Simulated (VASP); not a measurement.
# Rb2H4Pd (P4_2/mnm) in VASP: single point with r2SCAN

Aim: the single point of Rb2H4Pd with r2SCAN.

Program: VASP 6.6.1. These are calculated values, not measurements. Logs are shortened: lines on timing, memory, paths and dates and some standing lists are left out, and cuts for length are marked.

## (1) The cell of the first run

Symmetry: P4_2/mnm, No. 136, tetragonal system. The conventional cell has a = 5.789 Å, b = 5.789 Å, c = 8.442 Å, α = 90.00°, β = 90.00°, γ = 90.00°. Rb (site symmetry -4) has 8 H at 2.93 to 2.97 Å and 4 Pd at 3.58 Å within 3.9 Å. H (site symmetry m2m) has 1 Pd at 1.65 Å within 2.2 Å. H (site symmetry 2mm) has 1 Pd at 1.65 Å within 2.2 Å. Pd (site symmetry mmm) has 4 H at 1.65 Å within 2.2 Å.

## (2) Single point, r2SCAN

File POSCAR:

```
Rb2H4Pd
1.0
    5.7885637200      0.0000000000      0.0000000000
    0.0000000000      5.7885637200      0.0000000000
    0.0000000000      0.0000000000      8.4419297400
Rb H Pd
4 8 2
Direct
    0.0000000000      0.5000000000      0.2500000000
    0.0000000000      0.5000000000      0.7500000000
    0.5000000000      0.0000000000      0.2500000000
    0.5000000000      0.0000000000      0.7500000000
    0.2012909837      0.2012909837      0.0000000000
    0.2987090163      0.7012909837      0.5000000000
    0.7987090163      0.7987090163      0.0000000000
    0.7012909837      0.2987090163      0.5000000000
    0.0000000000      0.0000000000      0.1949671671
    0.5000000000      0.5000000000      0.6949671671
    0.5000000000      0.5000000000      0.3050328329
    0.0000000000      0.0000000000      0.8050328329
    0.0000000000      0.0000000000      0.0000000000
    0.5000000000      0.5000000000      0.5000000000
```

File INCAR.step1:

```
ALGO     = Normal         # electronic algorithm
EDIFF    = 1E-4           # SCF threshold, eV
ENCUT    = 520            # plane-wave cutoff, eV
GGA      = PE             # functional
ISMEAR   = -1             # smearing method
LASPH    = T              # aspherical terms in the spheres
LCHARG   = F              # write CHGCAR
LREAL    = F              # projectors in reciprocal space
LWAVE    = T              # write WAVECAR
NBANDS   = 45             # bands
NELM     = 100            # most SCF steps
PREC     = Accurate       # precision mode
SIGMA    = 0.02           # smearing width, eV
```

File INCAR.step2:

```
ALGO     = Normal         # electronic algorithm
EDIFF    = 1E-6           # SCF threshold, eV
ENCUT    = 520            # plane-wave cutoff, eV
ISIF     = 2              # what is computed and relaxed
ISMEAR   = -1             # smearing method
ISTART   = 1            
LASPH    = T              # aspherical terms in the spheres
LCHARG   = F              # write CHGCAR
LMIXTAU  = T            
LREAL    = F              # projectors in reciprocal space
LWAVE    = F              # write WAVECAR
METAGGA  = R2SCAN         # meta-GGA
NBANDS   = 45             # bands
NELM     = 100            # most SCF steps
PREC     = Accurate       # precision mode
SIGMA    = 0.02           # smearing width, eV
```

File KPOINTS:

```
k-points
0
Gamma
  6 6 4
```

Potentials or basis: VASP PAW PBE potentials, release 64 (Rb_sv, H, Pd).

Command:

```console
> cat potpaw_PBE.64/Rb_sv/POTCAR potpaw_PBE.64/H/POTCAR potpaw_PBE.64/Pd/POTCAR > POTCAR
> cp INCAR.step1 INCAR
> mpirun -np 1 vasp_std > vasp.out
> cp INCAR.step2 INCAR
> mpirun -np 1 vasp_std > vasp.out
```

OUTCAR:

```text
EDIFF = 1E-6
   ENCUT = 520
   ISIF = 2
   ISMEAR = -1
   ISTART = 1
   LASPH = T
   LREAL = F
   METAGGA = R2SCAN
   NELM = 100
   PREC = Accurate

 ion  position               nearest neighbor table
   1  0.000  0.500  0.250-   9 2.93  11 2.93   9 2.93  11 2.93   5 2.97   6 2.97   7 2.97   8 2.97
                            13 3.58  13 3.58  14 3.58  14 3.58   3 4.09   3 4.09   3 4.09   3 4.09
   2  0.000  0.500  0.750-  10 2.93  12 2.93  12 2.93  10 2.93   5 2.97   6 2.97   7 2.97   8 2.97
                            13 3.58  13 3.58  14 3.58  14 3.58   4 4.09   4 4.09   4 4.09   4 4.09
   3  0.500  0.000  0.250-   9 2.93  11 2.93  11 2.93   9 2.93   5 2.97   6 2.97   7 2.97   8 2.97
                            13 3.58  14 3.58  14 3.58  13 3.58   1 4.09   1 4.09   1 4.09   1 4.09
   4  0.500  0.000  0.750-  10 2.93  12 2.93  10 2.93  12 2.93   5 2.97   6 2.97   7 2.97   8 2.97
                            13 3.58  14 3.58  14 3.58  13 3.58   2 4.09   2 4.09   2 4.09   2 4.09
   5  0.201  0.201  0.000-  13 1.65   2 2.97   3 2.97   4 2.97   1 2.97
   6  0.299  0.701  0.500-  14 1.65   2 2.97   3 2.97   4 2.97   1 2.97
   7  0.799  0.799  0.000-  13 1.65   2 2.97   3 2.97   4 2.97   1 2.97
   8  0.701  0.299  0.500-  14 1.65   2 2.97   3 2.97   4 2.97   1 2.97
   9  0.000  0.000  0.195-  13 1.65   3 2.93   1 2.93   1 2.93   3 2.93
  10  0.500  0.500  0.695-  14 1.65   4 2.93   2 2.93   4 2.93   2 2.93
  11  0.500  0.500  0.305-  14 1.65   3 2.93   1 2.93   3 2.93   1 2.93
  12  0.000  0.000  0.805-  13 1.65   4 2.93   2 2.93   2 2.93   4 2.93
  13  0.000  0.000  0.000-   9 1.65  12 1.65   5 1.65   7 1.65   1 3.58   2 3.58   3 3.58   4 3.58
                             1 3.58   2 3.58   3 3.58   4 3.58
  14  0.500  0.500  0.500-  10 1.65  11 1.65   6 1.65   8 1.65   1 3.58   2 3.58   3 3.58   4 3.58
                             3 3.58   4 3.58   1 3.58   2 3.58

  LATTYP: Found a simple tetragonal cell.
 ALAT       =     5.7885637200
 C/A-ratio  =     1.4583807225

  Lattice vectors:

 A1 = (   5.7885637200,   0.0000000000,   0.0000000000)
 A2 = (   0.0000000000,   5.7885637200,   0.0000000000)
 A3 = (   0.0000000000,   0.0000000000,   8.4419297400)

Analysis of symmetry for initial positions (statically):
=====================================================================
 Subroutine PRICEL returns:
 Original cell was already a primitive cell.

 Routine SETGRP: Setting up the symmetry group for a
 simple tetragonal supercell.

 Subroutine GETGRP returns: Found 16 space group operations
 (whereof  8 operations were pure point group operations)
 out of a pool of 16 trial point group operations.

The static configuration has the point symmetry D_2h.
 The point group associated with its full space group is D_4h.

Analysis of symmetry for dynamics (positions and initial velocities):
=====================================================================
 Subroutine PRICEL returns:
 Original cell was already a primitive cell.

 Routine SETGRP: Setting up the symmetry group for a
 simple tetragonal supercell.

 Subroutine GETGRP returns: Found 16 space group operations
 (whereof  8 operations were pure point group operations)
 out of a pool of 16 trial point group operations.

The dynamic configuration has the point symmetry D_2h.
 The point group associated with its full space group is D_4h.

 Subroutine INISYM returns: Found 16 space group operations
 (whereof  8 operations are pure point group operations),
 and found     1 'primitive' translations

----------------------------------------------------------------------------------------

                                     Primitive cell

  volume of cell :     282.8677

  direct lattice vectors                    reciprocal lattice vectors
     5.788563720  0.000000000  0.000000000     0.172754426  0.000000000  0.000000000
     0.000000000  5.788563720  0.000000000     0.000000000  0.172754426  0.000000000
     0.000000000  0.000000000  8.441929740     0.000000000  0.000000000  0.118456328

  length of vectors
     5.788563720  5.788563720  8.441929740     0.172754426  0.172754426  0.118456328

  position of ions in fractional coordinates (direct lattice)
     0.000000000  0.500000000  0.250000000
     0.000000000  0.500000000  0.750000000
     0.500000000  0.000000000  0.250000000
     0.500000000  0.000000000  0.750000000
     0.201290984  0.201290984  0.000000000
     0.298709016  0.701290984  0.500000000
     0.798709016  0.798709016  0.000000000
     0.701290984  0.298709016  0.500000000
     0.000000000  0.000000000  0.194967167
     0.500000000  0.500000000  0.694967167
     0.500000000  0.500000000  0.305032833
     0.000000000  0.000000000  0.805032833
     0.000000000  0.000000000  0.000000000
     0.500000000  0.500000000  0.500000000

  ion indices of the primitive-cell ions
   primitive index   ion index
                 1           1
                 2           2
                 3           3
                 4           4
                 5           5
                 6           6
                 7           7
                 8           8
                 9           9
                10          10
                11          11
                12          12
                13          13
                14          14

----------------------------------------------------------------------------------------

 KPOINTS: k-points

Automatic generation of k-mesh.
 Grid dimensions read from file:
 generate k-points for:    6    6    4

 Generating k-lattice:

  Cartesian coordinates                     Fractional coordinates (reciprocal lattice)
     0.028792404  0.000000000  0.000000000     0.166666667  0.000000000  0.000000000
     0.000000000  0.028792404  0.000000000     0.000000000  0.166666667  0.000000000
     0.000000000  0.000000000  0.029614082     0.000000000  0.000000000  0.250000000

  Length of vectors
     0.028792404  0.028792404  0.029614082

  Shift w.r.t. Gamma in fractional coordinates (k-lattice)
     0.000000000  0.000000000  0.000000000

 Subroutine IBZKPT returns following result:
 ===========================================

 Found     30 irreducible k-points:

 Following reciprocal coordinates:
            Coordinates               Weight
  0.000000  0.000000  0.000000      1.000000
  0.166667  0.000000  0.000000      4.000000
  0.333333  0.000000  0.000000      4.000000
  0.500000  0.000000  0.000000      2.000000
  0.166667  0.166667  0.000000      4.000000
  0.333333  0.166667  0.000000      8.000000
[... 16 lines left out ...]
  0.333333  0.000000  0.500000      4.000000
  0.500000  0.000000  0.500000      2.000000
 [... further k-points ...]
   k-points           NKPTS =     30   k-points in BZ     NKDIM =     30   number of bands    NBANDS=     45
   number of dos      NEDOS =    301   number of ions     NIONS =     14
   total plane-waves  NPLWV = 147456
   dimension x,y,z NGX =    48 NGY =   48 NGZ =   64
   dimension x,y,z NGXF=    96 NGYF=   96 NGZF=  128
   ions per type =               4   8   2
   NGX,Y,Z   is equivalent  to a cutoff of  13.79, 13.79, 12.60 a.u.
   NGXF,Y,Z  is equivalent  to a cutoff of  27.57, 27.57, 25.21 a.u.
 SYSTEM =  unknown system
   PREC   = accura    normal or accurate (medium, high low for compatibility)
   ISTART =      1    job   : 0-new  1-cont  2-samecut
   ICHARG =      0    charge: 1-file 2-atom 10-const
   ISPIN  =      1    spin polarized calculation?
   LNONCOLLINEAR =      F non collinear calculations
   LSORBIT =      F    spin-orbit coupling
   LASPH  =      T    aspherical Exc in radial PAW
   ENCUT  =  520.0 eV  38.22 Ry    6.18 a.u.  10.76 10.76 15.70*2*pi/ulx,y,z
   NELM   =    100;   NELMIN=  2; NELMDL=  0     # of ELM steps
   EDIFF  = 0.1E-05   stopping-criterion for ELM
   LREAL  =      F    real-space projection
   EDIFFG = 0.1E-04   stopping-criterion for IOM
   NSW    =      0    number of steps for IOM
   IBRION =     -1    ionic relax: 0-MD 1-quasi-New 2-CG
   NFREE  =      0    steps in history (QN), initial steepest desc. (CG)
   ISIF   =      2    stress and relaxation
   ISYM   =      2    0-nonsym 1-usesym 2-fastsym
   POTIM  = 0.5000    time-step for ionic-motion
   TEBEG  =    0.0;   TEEND  =   0.0 temperature during run
   PSTRESS=    0.0 pullay stress
   NELECT =      64.0000    total number of electrons
   NUPDOWN=      -1.0000    fix difference up-down
   EMIN   =  10.00;   EMAX   =-10.00  energy-range for DOS
   EFERMI =   0.00;   METHOD = LEGACY
   ISMEAR =    -1;   SIGMA  =   0.02  broadening in eV -4-tet -1-fermi 0-gaus
   EFERMI_NEDOS =   21; number of points for ismear=-14 and -15
   IALGO  =     38    algorithm
   IMIX   =      4    mixing-type and parameters
     AMIX     =   0.40;   BMIX     =  1.00
     AMIX_MAG =   1.60;   BMIX_MAG =  1.00
  volume/ion in A,a.u.               =      20.20       136.35
  Fermi-wavevector in a.u.,A,eV,Ry     =   0.997563  1.885121 13.539594  0.995132
  Thomas-Fermi vector in A             =   2.129728
   LORBIT       =      0    0 simple, 1 ext, 2 COOP (PROOUT), +10 PAW based schemes
   METAGGA = R2SCAN    functional components
   LHFCALC =     F    Hartree Fock is set to
   AEXX    =    0.0000 exact exchange contribution
   IVDW    =     0    specifies the selected vdW correction
   LEPSILON=     F    determine dielectric tensor
   LRPA    =     F    only Hartree local field effects (RPA)
 non-spin polarized calculation
  energy-cutoff  :      520.00
  volume of cell :      282.87
 maximum number of plane-waves:      7656
 NGX is ok and might be reduce to    48
   NGX = 21   NGY = 21   NGZ = 31

 number of electron      63.9999997 magnetization

 Free energy of the ion-electron system (eV)
  ---------------------------------------------------
  ext. energy  EPLUGINS =         0.00000000
  ---------------------------------------------------
  free energy    TOTEN  =      -134.05670129 eV

  energy without entropy =     -134.05670129  energy(sigma->0) =     -134.05670129

 E-fermi :  -0.6141     XC(G=0):  -7.8837

 val. band max:       -1.1284902761   @ k =   0.3333   0.3333   0.0000
 cond. band min:       2.1601676835   @ k =   0.0000   0.0000   0.0000
 fundamental gap:      3.2886579596
 Fermi energy:        -0.6140875130

 k-point     1 :       0.0000    0.0000    0.0000
  band No.  band energies     occupation
      1     -27.4318      2.00000
      2     -27.4158      2.00000
      3     -27.3880      2.00000
      4     -27.3737      2.00000
      5     -11.2820      2.00000
      6     -11.1732      2.00000
[... 1117 lines left out ...]
     43       6.8401      0.00000
     44       6.8401      0.00000

 [... further k-points ...]

 [bands above 44 left out]

------------------------ aborting loop because EDIFF is reached ----------------------------------------

  FORCE on cell =-STRESS in cart. coord.  units (eV):
  Direction    XX          YY          ZZ          XY          YZ          ZX
  --------------------------------------------------------------------------------------
  -------------------------------------------------------------------------------------
  Total        1.1416537      1.1416537      1.0156828      0.0000000      0.0000000      0.0000000
  in kB        6.4663859      6.4663859      5.7528798      0.0000000      0.0000000      0.0000000
  external PRESSURE =       6.2285505 kB  Pullay stress =       0.0000000 kB

 VOLUME and BASIS-vectors are now :
 -----------------------------------------------------------------------------
  energy-cutoff  :      520.00
  volume of cell :      282.87
      direct lattice vectors                 reciprocal lattice vectors
     5.788563720  0.000000000  0.000000000     0.172754426  0.000000000  0.000000000
     0.000000000  5.788563720  0.000000000     0.000000000  0.172754426  0.000000000
     0.000000000  0.000000000  8.441929740     0.000000000  0.000000000  0.118456328

 POSITION                                       TOTAL-FORCE (eV/Angst)
 -----------------------------------------------------------------------------------
      0.00000      2.89428      2.11048         0.000000      0.000000      0.000000
      0.00000      2.89428      6.33145         0.000000     -0.000000      0.000000
      2.89428      0.00000      2.11048         0.000000      0.000000      0.000000
      2.89428      0.00000      6.33145         0.000000     -0.000000      0.000000
      1.16519      1.16519      0.00000         0.000496      0.000496      0.000000
      1.72910      4.05947      4.22096        -0.000496      0.000496      0.000000
      4.62338      4.62338      0.00000        -0.000496     -0.000496      0.000000
      4.05947      1.72910      4.22096         0.000496     -0.000496      0.000000
      0.00000      0.00000      1.64590         0.000000     -0.000000     -0.000645
      2.89428      2.89428      5.86686         0.000000     -0.000000     -0.000645
      2.89428      2.89428      2.57507         0.000000      0.000000      0.000645
      0.00000      0.00000      6.79603         0.000000     -0.000000      0.000645
      0.00000      0.00000      0.00000         0.000000     -0.000000      0.000000
      2.89428      2.89428      4.22096         0.000000     -0.000000      0.000000
 -----------------------------------------------------------------------------------
    total drift:                                0.000000     -0.000000     -0.000000

  FREE ENERGIE OF THE ION-ELECTRON SYSTEM (eV)
  ---------------------------------------------------
  free  energy   TOTEN  =      -134.0567012872 eV

  energy  without entropy=     -134.0567012872  energy(sigma->0) =     -134.05670129
```

Wall time 41 min (1 thread of Intel Xeon 8259CL, shared host); peak memory 0.62 GiB.

What came out:

| Quantity | Value |
| --- | --- |
| Free energy | -134.0567 eV |
| Pressure | 0.6 GPa |
| Band gap on the k mesh | 3.29 eV |

Levels at points of the mesh, in eV from the valence-band top:
```tsv
k point	band 29	band 30	band 31	band 32	band 33	band 34	band 35	band 36
(0.00, 0.00, 0.00)	-0.60	-0.59	-0.37	0.00	3.29	4.80	4.97	4.97
(0.50, 0.00, 0.00)	-0.59	-0.59	-0.08	-0.08	3.91	3.91	4.57	4.57
(0.50, 0.50, 0.00)	-0.51	-0.51	0.00	0.00	3.64	3.64	3.96	3.96
(0.00, 0.00, 0.50)	-0.58	-0.58	-0.14	-0.14	4.07	4.07	4.95	4.95
(0.50, 0.00, 0.50)	-0.60	-0.60	-0.09	-0.09	4.29	4.29	4.55	4.55
(0.50, 0.50, 0.50)	-0.54	-0.54	0.00	0.00	3.76	3.76	4.05	4.05
```

Caveat: the PAW data sets were made with another functional, which shifts forces and pressure a little. A k mesh can miss the band edges.
